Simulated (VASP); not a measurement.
# ZrPbO3 (R-3m) in VASP: a series of runs

ZrPbO3 is run at these levels: PBEsol; tasks: single point.

Everything below comes from runs of VASP 6.6.1. Logs are shortened: lines on timing, memory, paths and dates and some standing lists are left out, and cuts for length are marked.

### 1 The cell of the first run

Symmetry: R-3m, No. 166, trigonal system. Conventional cell: a = 6.098 Å, b = 6.098 Å, c = 6.946 Å, α = 90.00°, β = 90.00°, γ = 120.00°. Zr (site symmetry -3m) has 6 O at 2.11 Å within 2.8 Å. Pb (site symmetry -3m) has 12 O at 2.91 to 3.05 Å and 8 Zr at 3.47 to 3.71 Å within 3.8 Å. Within 3.1 Å of O (site symmetry 2/m) lie 2 Zr at 2.11 Å and 4 Pb at 2.91 to 3.05 Å and 8 O at 2.91 to 3.05 Å.

### 2 Single point, PBEsol

INCAR reads:

```
PREC = Accurate
ENCUT = 520
EDIFF = 1E-6
ISMEAR = 0
SIGMA = 0.05
LREAL = False
LASPH = True
NELM = 60
ALGO = Normal
ISIF = 2
LWAVE = False
LCHARG = True
GGA = PS
LELF = True
LVHAR = True
NBANDS = 30
```

KPOINTS reads:

```
Automatic mesh
0
Gamma
  8 8 8
```

POSCAR reads:

```
ZrPbO3
1.0
    4.2113764277     -0.1006130887     -0.1006130887
   -0.1006130887      4.2113764277     -0.1006130887
   -0.1006130887     -0.1006130887      4.2113764277
Zr Pb O
1 1 3
Direct
    0.0000000000      0.0000000000      0.0000000000
    0.5000000000      0.5000000000      0.5000000000
    0.5000000000      0.0000000000      0.0000000000
    0.0000000000      0.0000000000      0.5000000000
    0.0000000000      0.5000000000      0.0000000000
```

Potentials or basis: VASP PAW PBE potentials, release 64 (Zr_sv, Pb_d, O).

Command:

```sh
$ cat potpaw_PBE.64/Zr_sv/POTCAR potpaw_PBE.64/Pb_d/POTCAR potpaw_PBE.64/O/POTCAR > POTCAR
$ mpirun -np 1 vasp_std > vasp.out
```

OUTCAR:

```text
PREC = Accurate
   ENCUT = 520
   EDIFF = 1E-6
   ISMEAR = 0
   LREAL = False
   LASPH = True
   NELM = 60
   ISIF = 2
   GGA = PS

 ion  position               nearest neighbor table
   1  0.000  0.000  0.000-   3 2.11   4 2.11   5 2.11   4 2.11   5 2.11   3 2.11   2 3.47   2 3.47
                             2 3.71   2 3.71   2 3.71   2 3.71   2 3.71   2 3.71
   2  0.500  0.500  0.500-   3 2.91   4 2.91   5 2.91   3 2.91   5 2.91   4 2.91   4 3.05   3 3.05
                             4 3.05   5 3.05   5 3.05   3 3.05   1 3.47   1 3.47   1 3.71   1 3.71
   3  0.500  0.000  0.000-   1 2.11   1 2.11   2 2.91   2 2.91   2 3.05   2 3.05
   4  0.000  0.000  0.500-   1 2.11   1 2.11   2 2.91   2 2.91   2 3.05   2 3.05
   5  0.000  0.500  0.000-   1 2.11   1 2.11   2 2.91   2 2.91   2 3.05   2 3.05

  LATTYP: Found a trigonal (rhomboedric) cell.
 ALAT       =     4.2137794678
 COS(alpha) =    -0.0471569688

  Lattice vectors:

 A1 = (   4.2113764277,  -0.1006130887,  -0.1006130887)
 A2 = (  -0.1006130887,   4.2113764277,  -0.1006130887)
 A3 = (  -0.1006130887,  -0.1006130887,   4.2113764277)

Analysis of symmetry for initial positions (statically):
=====================================================================
 Subroutine PRICEL returns:
 Original cell was already a primitive cell.

 Routine SETGRP: Setting up the symmetry group for a
 trigonal (rhombohedral) supercell.

 Subroutine GETGRP returns: Found 12 space group operations
 (whereof 12 operations were pure point group operations)
 out of a pool of 12 trial point group operations.

The static configuration has the point symmetry D_3d.

Analysis of symmetry for dynamics (positions and initial velocities):
=====================================================================
 Subroutine PRICEL returns:
 Original cell was already a primitive cell.

 Routine SETGRP: Setting up the symmetry group for a
 trigonal (rhombohedral) supercell.

 Subroutine GETGRP returns: Found 12 space group operations
 (whereof 12 operations were pure point group operations)
 out of a pool of 12 trial point group operations.

The dynamic configuration has the point symmetry D_3d.

 Subroutine INISYM returns: Found 12 space group operations
 (whereof 12 operations are pure point group operations),
 and found     1 'primitive' translations

----------------------------------------------------------------------------------------

                                     Primitive cell

[... 93 lines left out ...]
   LASPH  =      T    aspherical Exc in radial PAW
   ENCUT  =  520.0 eV  38.22 Ry    6.18 a.u.   7.83  7.83  7.83*2*pi/ulx,y,z
   NELM   =     60;   NELMIN=  2; NELMDL= -5     # of ELM steps
   EDIFF  = 0.1E-05   stopping-criterion for ELM
   LREAL  =      F    real-space projection
   EDIFFG = 0.1E-04   stopping-criterion for IOM
   NSW    =      0    number of steps for IOM
   IBRION =     -1    ionic relax: 0-MD 1-quasi-New 2-CG
   NFREE  =      0    steps in history (QN), initial steepest desc. (CG)
   ISIF   =      2    stress and relaxation
   ISYM   =      2    0-nonsym 1-usesym 2-fastsym
   POTIM  = 0.5000    time-step for ionic-motion
   TEBEG  =    0.0;   TEEND  =   0.0 temperature during run
   PSTRESS=    0.0 pullay stress
   NELECT =      44.0000    total number of electrons
   NUPDOWN=      -1.0000    fix difference up-down
   EMIN   =  10.00;   EMAX   =-10.00  energy-range for DOS
   EFERMI =   0.00;   METHOD = LEGACY
   ISMEAR =     0;   SIGMA  =   0.05  broadening in eV -4-tet -1-fermi 0-gaus
   EFERMI_NEDOS =   21; number of points for ismear=-14 and -15
   IALGO  =     38    algorithm
   IMIX   =      4    mixing-type and parameters
     AMIX     =   0.40;   BMIX     =  1.00
     AMIX_MAG =   1.60;   BMIX_MAG =  1.00
  volume/ion in A,a.u.               =      14.91       100.63
  Fermi-wavevector in a.u.,A,eV,Ry     =   1.373158  2.594892 25.654625  1.885562
  Thomas-Fermi vector in A             =   2.498700
   LORBIT       =      0    0 simple, 1 ext, 2 COOP (PROOUT), +10 PAW based schemes
   GGA     = PS    functional components
   LHFCALC =     F    Hartree Fock is set to
   AEXX    =    0.0000 exact exchange contribution
   IVDW    =     0    specifies the selected vdW correction
   LEPSILON=     F    determine dielectric tensor
   LRPA    =     F    only Hartree local field effects (RPA)
 non-spin polarized calculation
 Gauss-broadening in eV      SIGMA  =   0.05
  energy-cutoff  :      520.00
  volume of cell :       74.56
 maximum number of plane-waves:      2036
   NGX = 15   NGY = 15   NGZ = 15

 number of electron      43.9999998 magnetization

 Free energy of the ion-electron system (eV)
  ---------------------------------------------------
  ext. energy  EPLUGINS =         0.00000000
  ---------------------------------------------------
  free energy    TOTEN  =       -40.91687216 eV

  energy without entropy =      -40.91687216  energy(sigma->0) =      -40.91687216

 E-fermi :   5.3540     XC(G=0): -11.0276

 val. band max:        5.0134775058   @ k =   0.5000   0.5000   0.5000
 cond. band min:       7.0192912689   @ k =   0.5000   0.0000   0.0000
 fundamental gap:      2.0058137631
 Fermi energy:         5.3539526869

 k-point     1 :       0.0000    0.0000    0.0000
  band No.  band energies     occupation
      1     -42.1217      2.00000
      2     -20.3370      2.00000
      3     -20.2690      2.00000
      4     -20.2690      2.00000
      5     -11.6449      2.00000
      6     -11.2909      2.00000
[... 781 lines left out ...]
     29      12.8910      0.00000
     30      14.6655      0.00000

 [... further k-points ...]
[... 5 lines left out ...]
  --------------------------------------------------------------------------------------
  -------------------------------------------------------------------------------------
  Total       -3.3831650     -3.3831650     -3.3831650      1.4105285      1.4105285      1.4105285
  in kB      -72.6972062    -72.6972062    -72.6972062     30.3093352     30.3093352     30.3093352
  external PRESSURE =     -72.6972062 kB  Pullay stress =       0.0000000 kB

 VOLUME and BASIS-vectors are now :
 -----------------------------------------------------------------------------
  energy-cutoff  :      520.00
  volume of cell :       74.56
      direct lattice vectors                 reciprocal lattice vectors
     4.211376428 -0.100613089 -0.100613089     0.237730078  0.005818568  0.005818568
    -0.100613089  4.211376428 -0.100613089     0.005818568  0.237730078  0.005818568
    -0.100613089 -0.100613089  4.211376428     0.005818568  0.005818568  0.237730078

 POSITION                                       TOTAL-FORCE (eV/Angst)
 -----------------------------------------------------------------------------------
      0.00000      0.00000      0.00000         0.000000     -0.000000      0.000000
      2.00508      2.00508      2.00508        -0.000000      0.000000      0.000000
      2.10569     -0.05031     -0.05031         0.000000     -0.000000     -0.000000
     -0.05031     -0.05031      2.10569         0.000000     -0.000000      0.000000
     -0.05031      2.10569     -0.05031        -0.000000     -0.000000      0.000000
 -----------------------------------------------------------------------------------
    total drift:                                0.000000      0.000000     -0.000000

  FREE ENERGIE OF THE ION-ELECTRON SYSTEM (eV)
  ---------------------------------------------------
  free  energy   TOTEN  =       -40.9168721562 eV

  energy  without entropy=      -40.9168721562  energy(sigma->0) =      -40.91687216
```

stdout:

```text
POSCAR found type information on POSCAR ZrPbO
 POSCAR found :  3 types and       5 ions
 scaLAPACK will be used
 -----------------------------------------------------------------------------
|                                                                             |
|                                                                             |
|     You enforced a specific xc type in the INCAR file but a different       |
|     I HOPE YOU KNOW WHAT YOU ARE DOING!                                     |
|                                                                             |
 -----------------------------------------------------------------------------

 LDA part: xc-table for (Slater+PW92), standard interpolation
 POSCAR, INCAR and KPOINTS ok, starting setup
 FFT: planning ... GRIDC
 FFT: planning ... GRID_SOFT
 FFT: planning ... GRID
 WAVECAR not read
 entering main loop
```

Run time: 60 s. Hardware: 1 thread of Intel Xeon Platinum 8559C (Emerald Rapids), shared host; peak memory 0.27 GiB.

What came out:

```
Free energy            : -40.9169 eV
Pressure               : -7.3 GPa
Band gap on the k mesh : 2.01 eV (least direct gap 2.20 eV)
```

Caveat: the cell stands under tension; the PAW data sets were made with another functional, which shifts forces and pressure a little; spin-orbit coupling is left out, which moves the levels of the heavy elements. A k mesh can miss the band edges.

### 3 Single point, PBEsol

INCAR reads:

```
ALGO = Normal
EDIFF = 1E-6
ENCUT = 520
GGA = PS
ISIF = 2
ISMEAR = 0
LASPH = T
LCHARG = T
LELF = T
LREAL = F
LVHAR = T
LWAVE = F
NBANDS = 30
NELM = 60
PREC = Accurate
SIGMA = 0.05
```

KPOINTS reads:

```
k-points
0
Gamma
  8 8 8
```

Edit POSCAR of step 2 so:

```diff
@@ -2,5 +2,5 @@
 1.0
-    4.2113764277     -0.1006130887     -0.1006130887
-   -0.1006130887      4.2113764277     -0.1006130887
-   -0.1006130887     -0.1006130887      4.2113764277
+    4.2117270925      0.1093955089      0.1093955089
+    0.1093955089      4.2117270925      0.1093955089
+    0.1093955089      0.1093955089      4.2117270925
 Zr Pb O
```

Potentials or basis: VASP PAW PBE potentials, release 64 (Zr_sv, Pb_d, O).

Command:

```sh
$ cat potpaw_PBE.64/Zr_sv/POTCAR potpaw_PBE.64/Pb_d/POTCAR potpaw_PBE.64/O/POTCAR > POTCAR
$ mpirun -np 1 vasp_std > vasp.out
```

OUTCAR:

```text
EDIFF = 1E-6
   ENCUT = 520
   GGA = PS
   ISIF = 2
   ISMEAR = 0
   LASPH = T
   LREAL = F
   NELM = 60
   PREC = Accurate

 ion  position               nearest neighbor table
   1  0.000  0.000  0.000-   3 2.11   4 2.11   5 2.11   4 2.11   5 2.11   3 2.11   2 3.59   2 3.59
                             2 3.59   2 3.59   2 3.59   2 3.59   2 3.84   2 3.84
   2  0.500  0.500  0.500-   3 2.90   5 2.90   3 2.90   4 2.90   4 2.90   5 2.90   1 3.59   1 3.59
                             1 3.59   1 3.59   1 3.59   1 3.59   1 3.84   1 3.84
   3  0.500  0.000  0.000-   1 2.11   1 2.11   2 2.90   2 2.90
   4  0.000  0.000  0.500-   1 2.11   1 2.11   2 2.90   2 2.90
   5  0.000  0.500  0.000-   1 2.11   1 2.11   2 2.90   2 2.90

  LATTYP: Found a trigonal (rhomboedric) cell.
 ALAT       =     4.2145675764
 COS(alpha) =     0.0525517938

  Lattice vectors:

 A1 = (   4.2117270925,   0.1093955089,   0.1093955089)
 A2 = (   0.1093955089,   4.2117270925,   0.1093955089)
 A3 = (   0.1093955089,   0.1093955089,   4.2117270925)

Analysis of symmetry for initial positions (statically):
=====================================================================
[... 174 lines left out ...]
  free energy    TOTEN  =       -40.90614277 eV

  energy without entropy =      -40.90614277  energy(sigma->0) =      -40.90614277

 E-fermi :   5.3693     XC(G=0): -11.0275

 val. band max:        4.9933124149   @ k =   0.5000   0.5000   0.5000
 cond. band min:       7.0223096862   @ k =   0.5000   0.0000   0.0000
 fundamental gap:      2.0289972713
 Fermi energy:         5.3692906248

 k-point     1 :       0.0000    0.0000    0.0000
  band No.  band energies     occupation
      1     -42.1250      2.00000
      2     -20.3155      2.00000
      3     -20.3155      2.00000
      4     -20.2515      2.00000
      5     -11.6469      2.00000
      6     -11.2873      2.00000
[... 781 lines left out ...]
     29      12.8532      0.00000
     30      14.6606      0.00000

 [... further k-points ...]
[... 5 lines left out ...]
  --------------------------------------------------------------------------------------
  -------------------------------------------------------------------------------------
  Total       -3.3843108     -3.3843108     -3.3843108     -1.4591579     -1.4591579     -1.4591579
  in kB      -72.7218283    -72.7218283    -72.7218283    -31.3542810    -31.3542810    -31.3542810
  external PRESSURE =     -72.7218283 kB  Pullay stress =       0.0000000 kB

 VOLUME and BASIS-vectors are now :
 -----------------------------------------------------------------------------
  energy-cutoff  :      520.00
  volume of cell :       74.56
      direct lattice vectors                 reciprocal lattice vectors
     4.211727093  0.109395509  0.109395509     0.237744956 -0.006018860 -0.006018860
     0.109395509  4.211727093  0.109395509    -0.006018860  0.237744956 -0.006018860
     0.109395509  0.109395509  4.211727093    -0.006018860 -0.006018860  0.237744956

 POSITION                                       TOTAL-FORCE (eV/Angst)
 -----------------------------------------------------------------------------------
      0.00000      0.00000      0.00000         0.000000     -0.000000     -0.000000
      2.21526      2.21526      2.21526        -0.000000      0.000000      0.000000
      2.10586      0.05470      0.05470         0.000000     -0.000000      0.000000
      0.05470      0.05470      2.10586         0.000000     -0.000000     -0.000000
      0.05470      2.10586      0.05470        -0.000000     -0.000000     -0.000000
 -----------------------------------------------------------------------------------
    total drift:                                0.000000      0.000000     -0.000000

  FREE ENERGIE OF THE ION-ELECTRON SYSTEM (eV)
  ---------------------------------------------------
  free  energy   TOTEN  =       -40.9061427672 eV

  energy  without entropy=      -40.9061427672  energy(sigma->0) =      -40.90614277
```

stdout:

```text
POSCAR found type information on POSCAR ZrPbO
 POSCAR found :  3 types and       5 ions
 scaLAPACK will be used
 -----------------------------------------------------------------------------
|                                                                             |
|                                                                             |
|     You enforced a specific xc type in the INCAR file but a different       |
|     I HOPE YOU KNOW WHAT YOU ARE DOING!                                     |
|                                                                             |
 -----------------------------------------------------------------------------

 LDA part: xc-table for (Slater+PW92), standard interpolation
 POSCAR, INCAR and KPOINTS ok, starting setup
 FFT: planning ... GRIDC
 FFT: planning ... GRID_SOFT
 FFT: planning ... GRID
 WAVECAR not read
 entering main loop
```

Wall time 58 s (1 thread of Intel Xeon Platinum 8559C (Emerald Rapids), shared host); peak memory 0.27 GiB.

What came out:

```yaml
Free_energy: -40.9061 eV
Pressure: -7.3 GPa
Band_gap_on_the_k_mesh: 2.03 eV (least direct gap 2.19 eV)
```

Levels at points of the mesh, in eV from the valence-band top:
```
           k point  band 18  band 19  band 20  band 21  band 22  band 23  band 24  band 25  band 26  band 27
(0.00, 0.00, 0.00)    -1.09    -0.85    -0.62    -0.39    -0.39     3.38     3.38     3.62     5.69     6.27
(0.50, 0.00, 0.00)    -1.51    -1.23    -0.67    -0.38    -0.17     2.03     3.53     4.76     4.86     6.13
(0.50, 0.50, 0.00)    -2.16    -1.95    -1.59    -0.93    -0.01     3.94     4.08     4.36     5.41     5.60
(0.50, 0.50, 0.50)    -3.81    -3.60    -0.12     0.00     0.00     4.93     5.60     5.60     6.66     6.66
```

Caveat: the cell stands under tension; the PAW data sets were made with another functional, which shifts forces and pressure a little; spin-orbit coupling is left out, which moves the levels of the heavy elements. A k mesh can miss the band edges.
